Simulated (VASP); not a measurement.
# Cs2ScTlBr6 (Fm-3m) in VASP: single point with PBEsol

Aim: the single point of Cs2ScTlBr6 with PBEsol.

Everything below comes from runs of VASP 6.6.1. Logs are shortened: lines on timing, memory, paths and dates and some standing lists are left out, and cuts for length are marked.

**1. The cell of the first run**

Symmetry: Fm-3m, No. 225, cubic system. Conventional cell: a = 11.452 Å, b = 11.452 Å, c = 11.452 Å, α = 90.00°, β = 90.00°, γ = 90.00°. Within 5.3 Å of Cs (site symmetry -43m) lie 12 Br at 4.06 Å and 4 Tl at 4.96 Å and 4 Sc at 4.96 Å. Within 3.5 Å of Sc (site symmetry m-3m) lie 6 Br at 2.62 Å. Within 4.1 Å of Tl (site symmetry m-3m) lie 6 Br at 3.10 Å. Within 3.5 Å of Br (site symmetry 4mm) lie 1 Sc at 2.62 Å and 1 Tl at 3.10 Å.

**2. Single point, PBEsol**

Contents of INCAR:

```
PREC = Accurate ; ENCUT = 520
EDIFF = 1E-6 ; ISMEAR = 0
SIGMA = 0.05 ; LREAL = False
LASPH = True ; NELM = 100
ALGO = Normal ; ISIF = 2
LWAVE = False ; LCHARG = False
GGA = PS ; NBANDS = 53
```

Contents of KPOINTS:

```
regular mesh
0
Gamma
  4 4 4
```

Contents of POSCAR:

```
Cs2ScTlBr6
1.0
    0.0000000000      5.7262418863      5.7262418863
    5.7262418863      0.0000000000      5.7262418863
    5.7262418863      5.7262418863      0.0000000000
Cs Sc Tl Br
2 1 1 6
Direct
    0.7500000000      0.7500000000      0.7500000000
    0.2500000000      0.2500000000      0.2500000000
    0.0000000000      0.0000000000      0.0000000000
    0.5000000000      0.5000000000      0.5000000000
    0.7709327148      0.2290672852      0.2290672852
    0.2290672852      0.2290672852      0.7709327148
    0.2290672852      0.7709327148      0.7709327148
    0.2290672852      0.7709327148      0.2290672852
    0.7709327148      0.2290672852      0.7709327148
    0.7709327148      0.7709327148      0.2290672852
```

Potentials or basis: VASP PAW PBE potentials, release 64 (Cs_sv, Sc_sv, Tl_d, Br).

The run is started by

```sh
cat potpaw_PBE.64/Cs_sv/POTCAR potpaw_PBE.64/Sc_sv/POTCAR potpaw_PBE.64/Tl_d/POTCAR potpaw_PBE.64/Br/POTCAR > POTCAR
mpirun -np 1 vasp_std > vasp.out
```

OUTCAR:

```text
PREC = Accurate
   ENCUT = 520
   EDIFF = 1E-6
   ISMEAR = 0
   LREAL = False
   LASPH = True
   NELM = 100
   ISIF = 2
   GGA = PS

 ion  position               nearest neighbor table
   1  0.750  0.750  0.750-
   2  0.250  0.250  0.250-
   3  0.000  0.000  0.000-   5 2.62   6 2.62   7 2.62   8 2.62   9 2.62  10 2.62
   4  0.500  0.500  0.500-   5 3.10   6 3.10   7 3.10   8 3.10   9 3.10  10 3.10
   5  0.771  0.229  0.229-   3 2.62   4 3.10
   6  0.229  0.229  0.771-   3 2.62   4 3.10
   7  0.229  0.771  0.771-   3 2.62   4 3.10
   8  0.229  0.771  0.229-   3 2.62   4 3.10
   9  0.771  0.229  0.771-   3 2.62   4 3.10
  10  0.771  0.771  0.229-   3 2.62   4 3.10

  LATTYP: Found a face centered cubic cell.
 ALAT       =    11.4524837726

  Lattice vectors:

 A1 = (   0.0000000000,   5.7262418863,   5.7262418863)
 A2 = (   5.7262418863,   0.0000000000,   5.7262418863)
 A3 = (   5.7262418863,   5.7262418863,   0.0000000000)

Analysis of symmetry for initial positions (statically):
=====================================================================
 Subroutine PRICEL returns:
 Original cell was already a primitive cell.

 Routine SETGRP: Setting up the symmetry group for a
 face centered cubic supercell.

 Subroutine GETGRP returns: Found 48 space group operations
 (whereof 48 operations were pure point group operations)
 out of a pool of 48 trial point group operations.

The static configuration has the point symmetry O_h .

Analysis of symmetry for dynamics (positions and initial velocities):
=====================================================================
 Subroutine PRICEL returns:
 Original cell was already a primitive cell.

 Routine SETGRP: Setting up the symmetry group for a
 face centered cubic supercell.

 Subroutine GETGRP returns: Found 48 space group operations
 (whereof 48 operations were pure point group operations)
 out of a pool of 48 trial point group operations.

The dynamic configuration has the point symmetry O_h .

 Subroutine INISYM returns: Found 48 space group operations
 (whereof 48 operations are pure point group operations),
 and found     1 'primitive' translations

----------------------------------------------------------------------------------------

                                     Primitive cell

  volume of cell :     375.5252

  direct lattice vectors                    reciprocal lattice vectors
     0.000000000  5.726241886  5.726241886    -0.087317303  0.087317303  0.087317303
     5.726241886  0.000000000  5.726241886     0.087317303 -0.087317303  0.087317303
     5.726241886  5.726241886  0.000000000     0.087317303  0.087317303 -0.087317303

  length of vectors
     8.098128937  8.098128937  8.098128937     0.151238006  0.151238006  0.151238006

  position of ions in fractional coordinates (direct lattice)
     0.750000000  0.750000000  0.750000000
     0.250000000  0.250000000  0.250000000
     0.000000000  0.000000000  0.000000000
     0.500000000  0.500000000  0.500000000
     0.770932715  0.229067285  0.229067285
     0.229067285  0.229067285  0.770932715
     0.229067285  0.770932715  0.770932715
     0.229067285  0.770932715  0.229067285
     0.770932715  0.229067285  0.770932715
     0.770932715  0.770932715  0.229067285

  ion indices of the primitive-cell ions
   primitive index   ion index
                 1           1
                 2           2
                 3           3
                 4           4
                 5           5
                 6           6
                 7           7
                 8           8
                 9           9
                10          10

----------------------------------------------------------------------------------------

 KPOINTS: regular mesh

Automatic generation of k-mesh.
 Grid dimensions read from file:
 generate k-points for:    4    4    4

 Generating k-lattice:

  Cartesian coordinates                     Fractional coordinates (reciprocal lattice)
    -0.021829326  0.021829326  0.021829326     0.250000000  0.000000000  0.000000000
     0.021829326 -0.021829326  0.021829326     0.000000000  0.250000000  0.000000000
     0.021829326  0.021829326 -0.021829326     0.000000000  0.000000000  0.250000000

  Length of vectors
     0.037809501  0.037809501  0.037809501

  Shift w.r.t. Gamma in fractional coordinates (k-lattice)
     0.000000000  0.000000000  0.000000000

 Subroutine IBZKPT returns following result:
 ===========================================

 Found      8 irreducible k-points:

 Following reciprocal coordinates:
            Coordinates               Weight
  0.000000  0.000000  0.000000      1.000000
  0.250000  0.000000  0.000000      8.000000
  0.500000  0.000000  0.000000      4.000000
  0.250000  0.250000  0.000000      6.000000
  0.500000  0.250000  0.000000     24.000000
 -0.250000  0.250000  0.000000     12.000000
  0.500000  0.500000  0.000000      3.000000
 -0.250000  0.500000  0.250000      6.000000
   k-points           NKPTS =      8   k-points in BZ     NKDIM =      8   number of bands    NBANDS=     53
   number of dos      NEDOS =    301   number of ions     NIONS =     10
   total plane-waves  NPLWV = 216000
   dimension x,y,z NGX =    60 NGY =   60 NGZ =   60
   dimension x,y,z NGXF=   120 NGYF=  120 NGZF=  120
   ions per type =               2   1   1   6
   NGX,Y,Z   is equivalent  to a cutoff of  12.32, 12.32, 12.32 a.u.
   NGXF,Y,Z  is equivalent  to a cutoff of  24.63, 24.63, 24.63 a.u.
 SYSTEM =  unknown system
   PREC   = accura    normal or accurate (medium, high low for compatibility)
   ISTART =      0    job   : 0-new  1-cont  2-samecut
   ICHARG =      2    charge: 1-file 2-atom 10-const
   ISPIN  =      1    spin polarized calculation?
   LNONCOLLINEAR =      F non collinear calculations
   LSORBIT =      F    spin-orbit coupling
   LASPH  =      T    aspherical Exc in radial PAW
   ENCUT  =  520.0 eV  38.22 Ry    6.18 a.u.  15.06 15.06 15.06*2*pi/ulx,y,z
   NELM   =    100;   NELMIN=  2; NELMDL= -5     # of ELM steps
   EDIFF  = 0.1E-05   stopping-criterion for ELM
   LREAL  =      F    real-space projection
   EDIFFG = 0.1E-04   stopping-criterion for IOM
   NSW    =      0    number of steps for IOM
   IBRION =     -1    ionic relax: 0-MD 1-quasi-New 2-CG
   NFREE  =      0    steps in history (QN), initial steepest desc. (CG)
   ISIF   =      2    stress and relaxation
   ISYM   =      2    0-nonsym 1-usesym 2-fastsym
   POTIM  = 0.5000    time-step for ionic-motion
   TEBEG  =    0.0;   TEEND  =   0.0 temperature during run
   PSTRESS=    0.0 pullay stress
   NELECT =      84.0000    total number of electrons
   NUPDOWN=      -1.0000    fix difference up-down
   EMIN   =  10.00;   EMAX   =-10.00  energy-range for DOS
   EFERMI =   0.00;   METHOD = LEGACY
   ISMEAR =     0;   SIGMA  =   0.05  broadening in eV -4-tet -1-fermi 0-gaus
   EFERMI_NEDOS =   21; number of points for ismear=-14 and -15
   IALGO  =     38    algorithm
   IMIX   =      4    mixing-type and parameters
     AMIX     =   0.40;   BMIX     =  1.00
     AMIX_MAG =   1.60;   BMIX_MAG =  1.00
  volume/ion in A,a.u.               =      37.55       253.42
  Fermi-wavevector in a.u.,A,eV,Ry     =   0.993775  1.877963 13.436971  0.987590
  Thomas-Fermi vector in A             =   2.125681
   LORBIT       =      0    0 simple, 1 ext, 2 COOP (PROOUT), +10 PAW based schemes
   GGA     = PS    functional components
   LHFCALC =     F    Hartree Fock is set to
   AEXX    =    0.0000 exact exchange contribution
   IVDW    =     0    specifies the selected vdW correction
   LEPSILON=     F    determine dielectric tensor
   LRPA    =     F    only Hartree local field effects (RPA)
 non-spin polarized calculation
 Gauss-broadening in eV      SIGMA  =   0.05
  energy-cutoff  :      520.00
  volume of cell :      375.53
 maximum number of plane-waves:     10140
   NGX = 31   NGY = 31   NGZ = 31

 number of electron      83.9999993 magnetization

 Free energy of the ion-electron system (eV)
  ---------------------------------------------------
  ext. energy  EPLUGINS =         0.00000000
  ---------------------------------------------------
  free energy    TOTEN  =       -38.16931664 eV

  energy without entropy =      -38.16931664  energy(sigma->0) =      -38.16931664

 E-fermi :   0.4354     XC(G=0):  -7.9925

 val. band max:        0.1130022995   @ k =   0.5000   0.0000   0.0000
 cond. band min:       2.9291172738   @ k =   0.5000   0.0000   0.0000
 fundamental gap:      2.8161149743
 Fermi energy:         0.4354092560

 k-point     1 :       0.0000    0.0000    0.0000
  band No.  band energies     occupation
      1     -48.7113      2.00000
      2     -27.4253      2.00000
      3     -27.4253      2.00000
      4     -27.4253      2.00000
      5     -20.2307      2.00000
      6     -20.2263      2.00000
[... 45 lines left out ...]
     52       5.1356      0.00000
     53       5.1356      0.00000

 k-point     2 :       0.2500    0.0000    0.0000
  band No.  band energies     occupation
      1     -48.7113      2.00000
      2     -27.4253      2.00000
      3     -27.4253      2.00000
      4     -27.4253      2.00000
      5     -20.2299      2.00000
      6     -20.2268      2.00000
[... 45 lines left out ...]
     52       5.5299      0.00000
     53       5.5299      0.00000
[... 278 lines left out ...]
     52       6.2574      0.00000
     53       6.2610      0.00000

 k-point     8 :      -0.2500    0.5000    0.2500
  band No.  band energies     occupation
      1     -48.7113      2.00000
      2     -27.4253      2.00000
      3     -27.4253      2.00000
      4     -27.4253      2.00000
      5     -20.2282      2.00000
      6     -20.2282      2.00000
[... 45 lines left out ...]
     52       6.3006      0.00000
     53       6.3371      0.00000

------------------------ aborting loop because EDIFF is reached ----------------------------------------

  FORCE on cell =-STRESS in cart. coord.  units (eV):
  Direction    XX          YY          ZZ          XY          YZ          ZX
  --------------------------------------------------------------------------------------
  -------------------------------------------------------------------------------------
  Total        0.0883047      0.0883047      0.0883047      0.0000000     -0.0000000     -0.0000000
  in kB        0.3767517      0.3767517      0.3767517      0.0000000     -0.0000000     -0.0000000
  external PRESSURE =       0.3767517 kB  Pullay stress =       0.0000000 kB

 VOLUME and BASIS-vectors are now :
 -----------------------------------------------------------------------------
  energy-cutoff  :      520.00
  volume of cell :      375.53
      direct lattice vectors                 reciprocal lattice vectors
     0.000000000  5.726241886  5.726241886    -0.087317303  0.087317303  0.087317303
     5.726241886  0.000000000  5.726241886     0.087317303 -0.087317303  0.087317303
     5.726241886  5.726241886  0.000000000     0.087317303  0.087317303 -0.087317303

 POSITION                                       TOTAL-FORCE (eV/Angst)
 -----------------------------------------------------------------------------------
      8.58936      8.58936      8.58936         0.000000      0.000000      0.000000
      2.86312      2.86312      2.86312        -0.000000     -0.000000      0.000000
      0.00000      0.00000      0.00000         0.000000      0.000000      0.000000
      5.72624      5.72624      5.72624         0.000000      0.000000      0.000000
      2.62339      5.72624      5.72624         0.017415      0.000000      0.000000
      5.72624      5.72624      2.62339         0.000000      0.000000      0.017415
      8.82909      5.72624      5.72624        -0.017415      0.000000      0.000000
      5.72624      2.62339      5.72624         0.000000      0.017415      0.000000
      5.72624      8.82909      5.72624         0.000000     -0.017415      0.000000
      5.72624      5.72624      8.82909         0.000000      0.000000     -0.017415
 -----------------------------------------------------------------------------------
    total drift:                                0.000000      0.000000      0.000000

  FREE ENERGIE OF THE ION-ELECTRON SYSTEM (eV)
  ---------------------------------------------------
  free  energy   TOTEN  =       -38.1693166402 eV

  energy  without entropy=      -38.1693166402  energy(sigma->0) =      -38.16931664
```

It took 3.1 min on 1 thread of Intel Xeon Platinum 8375C at 2.90GHz (Ice Lake), shared host; peak memory 0.59 GiB.

Results:

```
Free energy            : -38.1693 eV
Pressure               : 0.0 GPa
Largest force          : 0.017 eV/Å
Band gap on the k mesh : 2.82 eV
```

Forces on the atoms (eV/Å):
```
Cs   0.000  0.000  0.000
Cs   0.000  0.000  0.000
Sc   0.000  0.000  0.000
Tl   0.000  0.000  0.000
Br   0.017  0.000  0.000
Br   0.000  0.000  0.017
Br  -0.017  0.000  0.000
Br   0.000  0.017  0.000
Br   0.000 -0.017  0.000
Br   0.000  0.000 -0.017
```

Levels at points of the mesh, in eV from the valence-band top:
```tsv
k point	band 40	band 41	band 42	band 43	band 44	band 45
(0.00, 0.00, 0.00)	-0.52	-0.52	-0.52	2.90	2.90	2.90
(0.50, 0.00, 0.00)	-0.79	-0.70	0.00	2.82	2.97	2.97
(0.50, 0.50, 0.00)	-0.98	-0.69	-0.54	2.86	3.14	3.14
```

Caveat: the PAW data sets were made with another functional, which shifts forces and pressure a little; spin-orbit coupling is left out, which moves the levels of the heavy elements. A k mesh can miss the band edges.
